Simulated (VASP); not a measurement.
# A slab model of the (0 0 1) face of TiNCl

Aim: model the (0 0 1) face of TiNCl by a slab and find how far its highest filled level lies below the vacuum. The start is a cell from a database of measured crystal structures.

Calculated with VASP 6.6.1; PBEsol with D3(BJ), no spin polarisation; plane waves and PAW (Ti, Cl, N), in the first sound run; inputs show where later runs differ.

This is a report of a sequence of runs, with most program output left out.

### 1. Set-up

It takes space group Pmmn (No. 59, orthorhombic). Conventional cell: a = 3.258 Å, b = 3.937 Å, c = 7.803 Å, α = 90.00°, β = 90.00°, γ = 90.00°. Nearest to Ti lie 4 N at 2.01 Å and 2 Cl at 2.42 Å. Nearest to Cl lie 2 Ti at 2.42 Å. Nearest to N lie 4 Ti at 2.01 Å. Farther neighbours and most contacts between anions are not listed.

### 2. The bulk reference

The surface energy counts from the bulk crystal, run with the slab's cutoff and functional on a dense mesh.

File INCAR:

```
SYSTEM = TiNCl
PREC = Normal
ENCUT = 400
EDIFF = 1E-05
NELM = 120
ISMEAR = 0
SIGMA = 0.05
LREAL = .FALSE.
ALGO = Fast
GGA = PS
IVDW = 12
NBANDS = 22
LORBIT = 11
LWAVE = .FALSE.
LCHARG = .FALSE.
KPAR = 2
```

File POSCAR:

```
TiNCl
1.0
    3.2580000000      0.0000000000      0.0000000000
    0.0000000000      3.9370000000      0.0000000000
    0.0000000000      0.0000000000      7.8030000000
Ti Cl N
2 2 2
Direct
    0.5000000000      0.0000000000      0.9000000000
    0.0000000000      0.5000000000      0.1000000000
    0.0000000000      0.0000000000      0.6700000000
    0.5000000000      0.5000000000      0.3300000000
    0.0000000000      0.0000000000      0.0500000000
    0.5000000000      0.5000000000      0.9500000000
```

File KPOINTS:

```
Automatic mesh
0
Gamma
10 8 5
0 0 0
```

The projector-augmented-wave data sets are Ti, Cl and N (PBE family, release 64).

The run is started by

```
> mpirun -np 2 vasp_std
```

The job ended after 67 s (2 MPI ranks of AMD EPYC 7R43, shared host; peak memory 0.4 GiB).

This run has no spin polarisation, so a moment on Ti, if there is one, isn't seen. The gap is read on the k-mesh alone, so it is an upper bound where the band edges lie off the mesh. LASPH is off, so gradient terms of the non-spherical density inside the spheres are left out; for open d or f shells this can shift gaps and moments. The PAW data sets were made with PBE, which is usual practice but a small mismatch for other functionals. The data set Ti keeps the semicore shell frozen, which is cheaper and a little less accurate.

This step gave:

```yaml
electronic_cycles: 18
electrons: 32
free_energy_toten: -48.43 eV
fermi_energy: 2.182 eV
labelled_metallic_from_the_levels_on_this_mesh: no
gap_on_the_k_mesh: 0.4504 eV
least_direct_gap_on_the_k_mesh: 0.4504 eV
```

Force by atom:

| atom | x (eV/Å) | y (eV/Å) | z (eV/Å) | size |
| --- | --- | --- | --- | --- |
| Ti1 | 0.000 | 0.000 | 0.357 | 0.357 |
| Ti2 | 0.000 | 0.000 | -0.357 | 0.357 |
| Cl3 | 0.000 | 0.000 | -0.103 | 0.103 |
| Cl4 | 0.000 | 0.000 | 0.103 | 0.103 |
| N5 | 0.000 | 0.000 | 0.015 | 0.015 |
| N6 | 0.000 | 0.000 | -0.015 | 0.015 |

The bulk cell was not relaxed and keeps forces of up to 0.36 eV/Å. A relaxed slab gains this strain too, so surface energies counted from it come out too low.

Energy at zero smearing: -48.43270 eV.

### 3. Relaxing the slab

This step: PBEsol with D3(BJ), no spin polarisation; plane waves and PAW (Cl, Ti, N) (VASP 6.6.1).

System of this step: TiNCl. The cell holds 12 atoms: 4 Cl, 4 Ti and 4 N. Its edges and angles: a = 3.258 Å, b = 3.937 Å, c = 27.953 Å, α = 90.0°, β = 90.0°, γ = 90.0°. It derives from TiNCl. The (0 0 1) slab of TiNCl, cut from the database cell. Vacuum lies along c.

The free atoms relax, while those held by selective dynamics keep their cut positions.

INCAR: that of step 2 with these lines changed.

```diff
@@ -11,3 +11,3 @@
 IVDW = 12
-NBANDS = 22
+NBANDS = 44
 LORBIT = 11
@@ -16 +16,10 @@
 KPAR = 2
+IBRION = 2
+NSW = 40
+ISIF = 2
+EDIFFG = -0.03
+POTIM = 0.4
+MAXMIX = 40
+IDIPOL = 3
+LDIPOL = .TRUE.
+DIPOL = 0.5 0.5 0.5
```

File POSCAR:

```
TiNCl
1.0
    3.2580000000      0.0000000000      0.0000000000
    0.0000000000      3.9370000000      0.0000000000
    0.0000000000      0.0000000000     27.9529800000
Cl Ti N
4 4 4
Selective dynamics
Direct
    0.0000000000      0.0000000000      0.2683077100  F F F
    0.5000000000      0.5000000000      0.4525449500  F F F
    0.0000000000      0.0000000000      0.5474550500  T T T
    0.5000000000      0.5000000000      0.7316922900  T T T
    0.5000000000      0.0000000000      0.3325116000  F F F
    0.0000000000      0.5000000000      0.3883410600  F F F
    0.5000000000      0.0000000000      0.6116589400  T T T
    0.0000000000      0.5000000000      0.6674884000  T T T
    0.5000000000      0.5000000000      0.3464689600  F F F
    0.0000000000      0.0000000000      0.3743837000  F F F
    0.5000000000      0.5000000000      0.6256163000  T T T
    0.0000000000      0.0000000000      0.6535310400  T T T
```

File KPOINTS:

```
Automatic mesh
0
Gamma
5 4 1
0 0 0
```

The projector-augmented-wave data sets are Cl, Ti and N (PBE family, release 64).

The run is started by

```
> mpirun -np 2 vasp_std
```

Elapsed: 15 min, on 2 MPI ranks; peak memory 0.5 GiB.

The run keeps the 4 symmetry operations of its start, so it cannot find a distortion of lower symmetry.

Step by step (22 of 38):

| step | energy less that of the first step (eV) | largest force (eV/Å) |
| --- | --- | --- |
| 1 | 0.0000 | 0.4384 |
| 3 | -0.0067 | 0.1316 |
| 5 | -0.0091 | 0.0617 |
| 6 | -0.0096 | 0.0554 |
| 8 | -0.0096 | 0.0640 |
| 10 | -0.0098 | 0.0330 |
| 12 | -0.0104 | 0.0441 |
| 13 | -0.0108 | 0.1052 |
| 15 | -0.0110 | 0.1906 |
| 17 | -0.0111 | 0.1861 |
| 19 | -0.0115 | 0.1783 |
| 20 | -0.0119 | 0.1681 |
| 22 | -0.0144 | 0.1552 |
| 24 | -0.0190 | 0.1587 |
| 26 | -0.0267 | 0.3794 |
| 27 | -0.0269 | 0.2768 |
| 29 | -0.0304 | 0.1655 |
| 31 | -0.0313 | 0.1645 |
| 33 | -0.0321 | 0.1155 |
| 34 | -0.0322 | 0.1154 |
| 36 | -0.0332 | 0.0767 |
| 38 | -0.0335 | 0.0214 |

The atoms that moved most (Å):

| atom | dx | dy | dz | length |
| --- | --- | --- | --- | --- |
| Ti8 | 0.000 | 0.000 | -0.348 | 0.348 |
| N11 | 0.000 | 0.000 | -0.344 | 0.344 |
| Cl4 | 0.000 | 0.000 | -0.336 | 0.336 |
| N12 | 0.000 | 0.000 | -0.303 | 0.303 |
| Cl3 | 0.000 | 0.000 | -0.301 | 0.301 |
| Ti7 | 0.000 | 0.000 | -0.298 | 0.298 |

Final coordinates:

```cif
data_structure
_symmetry_space_group_name_H-M 'P 1'
_symmetry_Int_Tables_number 1
_cell_length_a 3.2580
_cell_length_b 3.9370
_cell_length_c 27.9530
_cell_angle_alpha 90.000
_cell_angle_beta 90.000
_cell_angle_gamma 90.000
_cell_volume 358.55
loop_
_atom_site_label
_atom_site_type_symbol
_atom_site_fract_x
_atom_site_fract_y
_atom_site_fract_z
_atom_site_occupancy
Cl1 Cl 0.00000 0.00000 0.26831 1
Cl2 Cl 0.50000 0.50000 0.45254 1
Cl3 Cl 0.00000 0.00000 0.53669 1
Cl4 Cl 0.50000 0.50000 0.71966 1
Ti5 Ti 0.50000 0.00000 0.33251 1
Ti6 Ti 0.00000 0.50000 0.38834 1
Ti7 Ti 0.50000 0.00000 0.60101 1
Ti8 Ti 0.00000 0.50000 0.65505 1
N9 N 0.50000 0.50000 0.34647 1
N10 N 0.00000 0.00000 0.37438 1
N11 N 0.50000 0.50000 0.61330 1
N12 N 0.00000 0.00000 0.64270 1
```

A gap read on the k-mesh alone can miss the band edges.

This step gave:

```
electronic cycles              : 292
electrons                      : 64
free energy (TOTEN)            : -96.5813 eV
Fermi energy                   : -1.540 eV
dipole moment                  : 0, 0, 0.001475 e·Å
gap on the k-mesh              : 0.3168 eV
least direct gap on the k-mesh : 0.3168 eV
```

The run ended after 38 ionic steps, 0.033 eV below its first step, once the forces on the free atoms met EDIFFG = -0.03.

Only the dipole across the slab is computed (IDIPOL = 3); zeros along the plane are no results.

### 4. Vacuum level and density of states

A static run writes the electrostatic potential without exchange and correlation (LVHAR), which is flat in the vacuum and gives the level to count from. The dipole correction cancels the field that unlike faces would set up across the vacuum.

File INCAR:

```
SYSTEM = TiNCl
PREC = Normal
ENCUT = 400
EDIFF = 1E-06
NELM = 120
ISMEAR = 0
SIGMA = 0.05
LREAL = .FALSE.
ALGO = Fast
GGA = PS
IVDW = 12
NBANDS = 60
LORBIT = 11
LWAVE = .TRUE.
LCHARG = .TRUE.
IDIPOL = 3
LDIPOL = .TRUE.
DIPOL = 0.5 0.5 0.494
LVHAR = .TRUE.
LVACPOTAV = .TRUE.
LELF = .TRUE.
NEDOS = 1500
```

File POSCAR:

```
TiNCl
1.0
    3.2580000000      0.0000000000      0.0000000000
    0.0000000000      3.9370000000      0.0000000000
    0.0000000000      0.0000000000     27.9529800000
Cl Ti N
4 4 4
Direct
    0.0000000000      0.0000000000      0.2683077100
    0.5000000000      0.5000000000      0.4525449500
    0.0000000000      0.0000000000      0.5366944449
    0.5000000000      0.5000000000      0.7196582711
    0.5000000000      0.0000000000      0.3325116000
    0.0000000000      0.5000000000      0.3883410600
    0.5000000000      0.0000000000      0.6010068385
    0.0000000000      0.5000000000      0.6550484137
    0.5000000000      0.5000000000      0.3464689600
    0.0000000000      0.0000000000      0.3743837000
    0.5000000000      0.5000000000      0.6132984227
    0.0000000000      0.0000000000      0.6426967255
```

KPOINTS is that of step 3.

File KPOINTS_OPT:

```
Line mode
14
Line-mode
Reciprocal
  0.00000000   0.00000000   0.00000000 GAMMA
  0.50000000   0.00000000   0.00000000 X

  0.50000000   0.00000000   0.00000000 X
  0.50000000   0.50000000   0.00000000 S

  0.50000000   0.50000000   0.00000000 S
  0.00000000   0.50000000   0.00000000 Y

  0.00000000   0.50000000   0.00000000 Y
  0.00000000   0.00000000   0.00000000 GAMMA

  0.00000000   0.00000000   0.00000000 GAMMA
  0.50000000   0.50000000   0.00000000 S
```

The run is started by

```
> mpirun -np 2 vasp_std
```

Elapsed: 4.7 min, on 2 MPI ranks; peak memory 0.47 GiB; 9.3 min of CPU time.

Numbers from this step:

* electronic cycles: 28
* least gap on mesh and path: 0.3152 eV
* least direct gap on mesh and path: 0.3152 eV
* dipole moment: 0, 0, 0.001481 e·Å
* vacuum levels: 4.648, 4.626 eV
* ionisation potentials of the upper and lower face: 6.346, 6.324 eV
* electron affinities of the upper and lower face: 6.031, 6.009 eV

The electronic bands at the labelled points (eV, zero at the valence-band top; v1 is the highest filled band, c1 the lowest empty one):

| point | v4 | v3 | v2 | v1 | c1 | c2 | c3 | c4 |
| --- | --- | --- | --- | --- | --- | --- | --- | --- |
| Γ | -1.00 | -0.88 | -0.08 | 0.00 | 0.32 | 0.45 | 1.52 | 1.55 |
| 0.46 of the way | -1.60 | -1.47 | -1.41 | -1.36 | 1.42 | 1.56 | 1.82 | 1.90 |
| X | -1.35 | -1.34 | -1.28 | -1.28 | 1.73 | 1.74 | 1.75 | 1.75 |
| 0.54 of the way | -1.52 | -1.51 | -1.35 | -1.34 | 1.49 | 1.49 | 1.52 | 1.52 |
| S | -2.25 | -2.23 | -2.12 | -2.12 | 1.77 | 1.77 | 1.83 | 1.83 |
| 0.54 of the way | -1.99 | -1.97 | -1.77 | -1.75 | 1.40 | 1.40 | 1.43 | 1.43 |
| Y | -1.79 | -1.78 | -1.63 | -1.62 | 1.24 | 1.24 | 1.27 | 1.27 |
| 0.46 of the way | -1.64 | -1.57 | -1.50 | -1.50 | 1.40 | 1.43 | 1.47 | 1.52 |
| Γ | -1.00 | -0.88 | -0.08 | 0.00 | 0.32 | 0.45 | 1.52 | 1.55 |
| 0.46 of the way | -1.53 | -1.52 | -1.44 | -1.35 | 1.13 | 1.24 | 1.48 | 1.61 |
| S | -2.25 | -2.23 | -2.12 | -2.12 | 1.77 | 1.77 | 1.83 | 1.83 |

Of the projections kept (Cl, Ti, N), the largest for each band there; the rest of the weight can lie on other orbitals:

| point | v4 | v3 | v2 | v1 | c1 | c2 | c3 | c4 |
| --- | --- | --- | --- | --- | --- | --- | --- | --- |
| Γ | Cl 0.49 | Cl 0.50 | N 0.72 | N 0.70 | Ti 1.00 | Ti 1.00 | Ti 0.97 | Ti 0.97 |
| X | N 0.69 | N 0.68 | N 0.68 | N 0.68 | Ti 0.87 | Ti 0.87 | Ti 0.97 | Ti 0.97 |
| S | Cl 0.67 | Cl 0.67 | Cl 0.66 | Cl 0.65 | Ti 0.96 | Ti 0.96 | Ti 0.96 | Ti 0.96 |
| Y | Cl 0.71 | Cl 0.72 | Cl 0.59 | Cl 0.59 | Ti 0.94 | Ti 0.94 | Ti 0.94 | Ti 0.93 |
| Γ | Cl 0.49 | Cl 0.50 | N 0.72 | N 0.70 | Ti 1.00 | Ti 1.00 | Ti 0.97 | Ti 0.97 |
| S | Cl 0.67 | Cl 0.67 | Cl 0.66 | Cl 0.65 | Ti 0.96 | Ti 0.96 | Ti 0.96 | Ti 0.96 |

The density of states has structure finer than the step of the table below, so its rows give means over 0.5 eV, whole bins alone (the curve runs from -12.0 to 8.30 eV). Peaks (eV: height): total -4.51: 20.4, -4.24: 24.3, -3.05: 20.5, 2.14: 28.4; Cl p -4.24: 8.21, -3.05: 10.1, -2.73: 5.85, -2.16: 6.89; Ti s -5.57: 1.04, -5.12: 1.98, -4.85: 1.20, 2.75: 0.614; Ti p -4.51: 2.11, -4.35: 2.27, -4.11: 1.78, -1.34: 1.26; Ti d 1.42: 15.0, 1.62: 12.7, 2.14: 23.5, 4.38: 12.0.

Table of density of states by energy, zero at the valence-band top; means over each step; values in states/eV/cell:

| energy (eV) | total | Cl p | Ti s | Ti p | Ti d | N p |
| --- | --- | --- | --- | --- | --- | --- |
| -6.5 | 0 | 0 | 0 | 0 | 0 | 0 |
| -6.0 | 0.0220 | 0.00102 | 0.00492 | 8.1e-4 | 0.00522 | 0.00682 |
| -5.5 | 2.63 | 0.201 | 0.496 | 0.0979 | 0.628 | 0.749 |
| -5.0 | 8.12 | 1.12 | 1.14 | 0.401 | 1.84 | 2.04 |
| -4.5 | 13.4 | 3.35 | 0.285 | 1.37 | 2.93 | 2.45 |
| -4.0 | 15.4 | 3.01 | 0.159 | 1.11 | 5.01 | 3.50 |
| -3.5 | 8.90 | 3.19 | 0.117 | 0.365 | 2.11 | 1.15 |
| -3.0 | 10.7 | 4.70 | 0.248 | 0.494 | 1.73 | 0.977 |
| -2.5 | 11.7 | 4.13 | 0.116 | 0.572 | 1.90 | 2.02 |
| -2.0 | 11.1 | 5.11 | 0.0505 | 0.545 | 1.08 | 1.49 |
| -1.5 | 12.3 | 2.92 | 0.173 | 0.809 | 1.82 | 3.95 |
| -1.0 | 1.40 | 0.262 | 0.00169 | 0.143 | 0.232 | 0.516 |
| -0.5 | 3.2e-4 | 1.3e-4 | 0 | 1.7e-5 | 0 | 8.9e-5 |
| 0.0 | 0.423 | 2.2e-4 | 0 | 0.0766 | 0.0419 | 0.261 |
| 0.5 | 0.380 | 0 | 0 | 0 | 0.357 | 0 |
| 1.0 | 1.23 | 0.0541 | 0.00743 | 0.00633 | 0.991 | 0.0542 |
| 1.5 | 14.3 | 0.498 | 0.115 | 0.272 | 11.4 | 0.751 |
| 2.0 | 18.6 | 0.719 | 0.114 | 0.352 | 15.2 | 0.968 |
| 2.5 | 7.92 | 0.229 | 0.158 | 0.272 | 6.09 | 0.674 |
| 3.0 | 5.57 | 0.122 | 0.301 | 0.0915 | 3.87 | 0.760 |
| 3.5 | 1.02 | 0.0599 | 0.00169 | 0.0550 | 0.671 | 0.0762 |
| 4.0 | 9.51 | 0.561 | 0.0344 | 0.521 | 6.35 | 0.743 |
| 4.5 | 7.60 | 0.252 | 0.0224 | 0.407 | 5.01 | 0.914 |
| 5.0 | 3.87 | 0.140 | 0.0229 | 0.253 | 2.35 | 0.612 |
| 5.5 | 6.87 | 0.178 | 0.0834 | 0.348 | 4.03 | 1.16 |
| 6.0 | 3.62 | 0.0815 | 0.101 | 0.0682 | 1.82 | 0.724 |
| 6.5 | 1.85 | 0.0457 | 0.0114 | 0.0258 | 0.0714 | 0.0413 |
| 7.0 | 2.63 | 0.0735 | 0.0158 | 0.0364 | 0.0624 | 0.0539 |
| 7.5 | 2.84 | 0.0768 | 0.0241 | 0.142 | 0.0998 | 0.110 |
| 8.0 | 7.36 | 0.203 | 0.0608 | 0.416 | 0.269 | 0.161 |

The planar average of the electrostatic potential oscillates, so the rows of the table below give means over windows of 1 Å about each position, cut where the curve ends. Its maxima inside the range that stand out by 2 % of the span (Å: eV): 8.4: 0.954, 11.8: 0.950, 13.8: 4.92, 15.9: 0.955, 19.3: 1.04. Its minima: 7.5: -6.91, 10.1: -8.28, 12.7: -6.91, 15.0: -6.90, 17.6: -8.18, 20.1: -6.87.

Zero at the Fermi level. Table of planar average of the electrostatic potential by height; means over each step:

| height (Å) | planar average of the electrostatic potential (eV) |
| --- | --- |
| 0 | 6.17 |
| 1 | 6.17 |
| 2 | 6.17 |
| 3 | 6.17 |
| 4 | 6.17 |
| 5 | 6.16 |
| 6 | 5.85 |
| 7 | -0.841 |
| 8 | -2.54 |
| 9 | -2.27 |
| 10 | -7.59 |
| 11 | -3.37 |
| 12 | -1.48 |
| 13 | -2.63 |
| 14 | 3.72 |
| 15 | -4.90 |
| 16 | -0.181 |
| 17 | -6.13 |
| 18 | -6.74 |
| 19 | -0.245 |
| 20 | -4.76 |
| 21 | 3.37 |
| 22 | 6.11 |
| 23 | 6.19 |
| 24 | 6.19 |
| 25 | 6.19 |
| 26 | 6.19 |
| 27 | 6.19 |

Density of states in the PAW spheres, an atom over height of the layer and energy from the Fermi level.

Ten even steps from '_' (0.00 states/eV) to '@' (1.77 states/eV), each cell a mean:
```
________________________
________________________
________________________
________________________
____....________________
::==**++==------++++--::
++::::::::++**------::**
##::::::::##**::::::::##
**--::::--++++--------**
**--....--****--....--##
++==....==**++--....--==
--++----**----++::--++--
**@@====##----%%++==@@**
==**----##++**##----**==
__--::::==::::--::::--__
__::....::____--....--__
__..____..____........__
________________________
________________________
________________________
________________________
________________________
```
Columns: height of the layer (Å) from 7.5 to 20.1 (not evenly spaced); rows upwards: energy from the Fermi level (eV) from -7.9 to 0.5.

Force by atom:

| atom | x (eV/Å) | y (eV/Å) | z (eV/Å) | size |
| --- | --- | --- | --- | --- |
| Cl1 | 0.000 | 0.000 | -0.097 | 0.097 |
| Cl2 | 0.000 | 0.000 | 0.026 | 0.026 |
| Cl3 | 0.000 | 0.000 | -0.013 | 0.013 |
| Cl4 | 0.000 | 0.000 | -0.004 | 0.004 |
| Ti5 | 0.000 | 0.000 | 0.444 | 0.444 |
| Ti6 | 0.000 | 0.000 | -0.365 | 0.365 |
| Ti7 | 0.000 | 0.000 | -0.019 | 0.019 |
| Ti8 | 0.000 | 0.000 | 0.002 | 0.002 |
| N9 | 0.000 | 0.000 | -0.088 | 0.088 |
| N10 | 0.000 | 0.000 | 0.095 | 0.095 |
| N11 | 0.000 | 0.000 | 0.008 | 0.008 |
| N12 | 0.000 | 0.000 | 0.011 | 0.011 |

Electrostatic potential energy in the ca plane at fractional y = 0.000, with atoms of Cl and Ti and N within 0.2 Å of it. With pseudopotentials it is smooth inside the atoms' cores, unlike the true potential.

Ten even steps from '0' (-73 eV) to '9' (5 eV), each cell a mean:
```
99999999999999999840027998733599999999610068
99999999999999999985578888877999999999864688
99999999999999999999988877889999999999999988
99999999999999999999998777789999999999999987
99999999999999999999998777789999999999999988
99999999999999999998888877889999999999988888
99999999999999999962158888855799999999831378
99999999999999999820017999633499999999500058
```
Columns run along c (16.0 Å, from fractional 0.01 to 0.59 of the cell; values clipped at the 3rd and 97th percentile), rows up along a (3.3 Å). Atoms in or near the plane, at fractional coordinates: Cl at (0.27, 0.00), Cl at (0.54, 0.00), Ti at (0.33, 0.50), N at (0.37, 0.00).

Valence density in the ca plane at fractional y = 0.000, with atoms of Cl and Ti and N within 0.2 Å of it. It is the smooth field of the valence electrons, not physical close to the nuclei.

Ten even steps from '0' (0.0 e/Å³) to '9' (3.6 e/Å³), each cell a mean:
```
00148730000000134342001378410000000000000000
00123210000000013321000123100000000000000000
11110000000000000110111110000000000000000000
12210000000000000000122100000000000000000000
12110000000000000000122100000000000000000000
11111100000000001211011111000000000000000000
00135420000000024431000245310000000000000000
00159930000000143142001389610000000000000000
```
Columns run along c (16.0 Å, from fractional 0.32 to 0.89 of the cell), rows up along a (3.3 Å). Atoms in or near the plane, at fractional coordinates: Cl at (0.54, 0.00), Ti at (0.33, 0.50), Ti at (0.60, 0.50), N at (0.37, 0.00), N at (0.64, 0.00).

ELF in the ca plane at fractional y = 0.000, with atoms of Cl and Ti and N within 0.2 Å of it. It is the smooth field of the valence electrons, not physical close to the nuclei.

Ten even steps from '0' (0.00) to '9' (0.89), each cell a mean:
```
00000348997798416876885100038997797227867973
00000236899997303789862000005899996114899851
00000112467764100245420000001467763000355410
00000000001110000000000000000001110000000000
00000000123432000012200000000124431000122100
00000324689986201578741000003789985102678630
00000247999998315888983000017998997226988862
00000558996488426853885100038984597337835984
```
Columns run along c (16.0 Å, from fractional 0.13 to 0.71 of the cell), rows up along a (3.3 Å). Atoms in or near the plane, at fractional coordinates: Cl at (0.27, 0.00), Cl at (0.54, 0.00), Ti at (0.33, 0.50), Ti at (0.60, 0.50), N at (0.37, 0.00), N at (0.64, 0.00).

The map of layer states is cut here 0.5 eV above the Fermi level, so it leaves out the states above that.

The vacuum level lies 6.35 eV above the highest filled level at the upper face; both faces agree, as the slab has next to no dipole.

The program found no field-free point at its default tolerance, but its printed level agrees with the flat part of the planar average.

(Continued in part 2 of 2.)

[Lines on the potential files, build, host, timing and source positions are cut from VASP's logs without a mark.]

[Logs are printed without paths, hosts, clocks, repeated set-up lines and the standing remarks that a program may print on its own settings, such as how far it seeks lower states.]

[Hosts, paths, dates, database ids (printed as entryN), source tags and the programs' standing remarks are cut or masked in the printed files.]

[In band tables of VASP the shares of atoms and orbitals are scaled to a sum of 1 inside the atoms' spheres.]

[Runs that stopped without an error message from VASP are left out.]
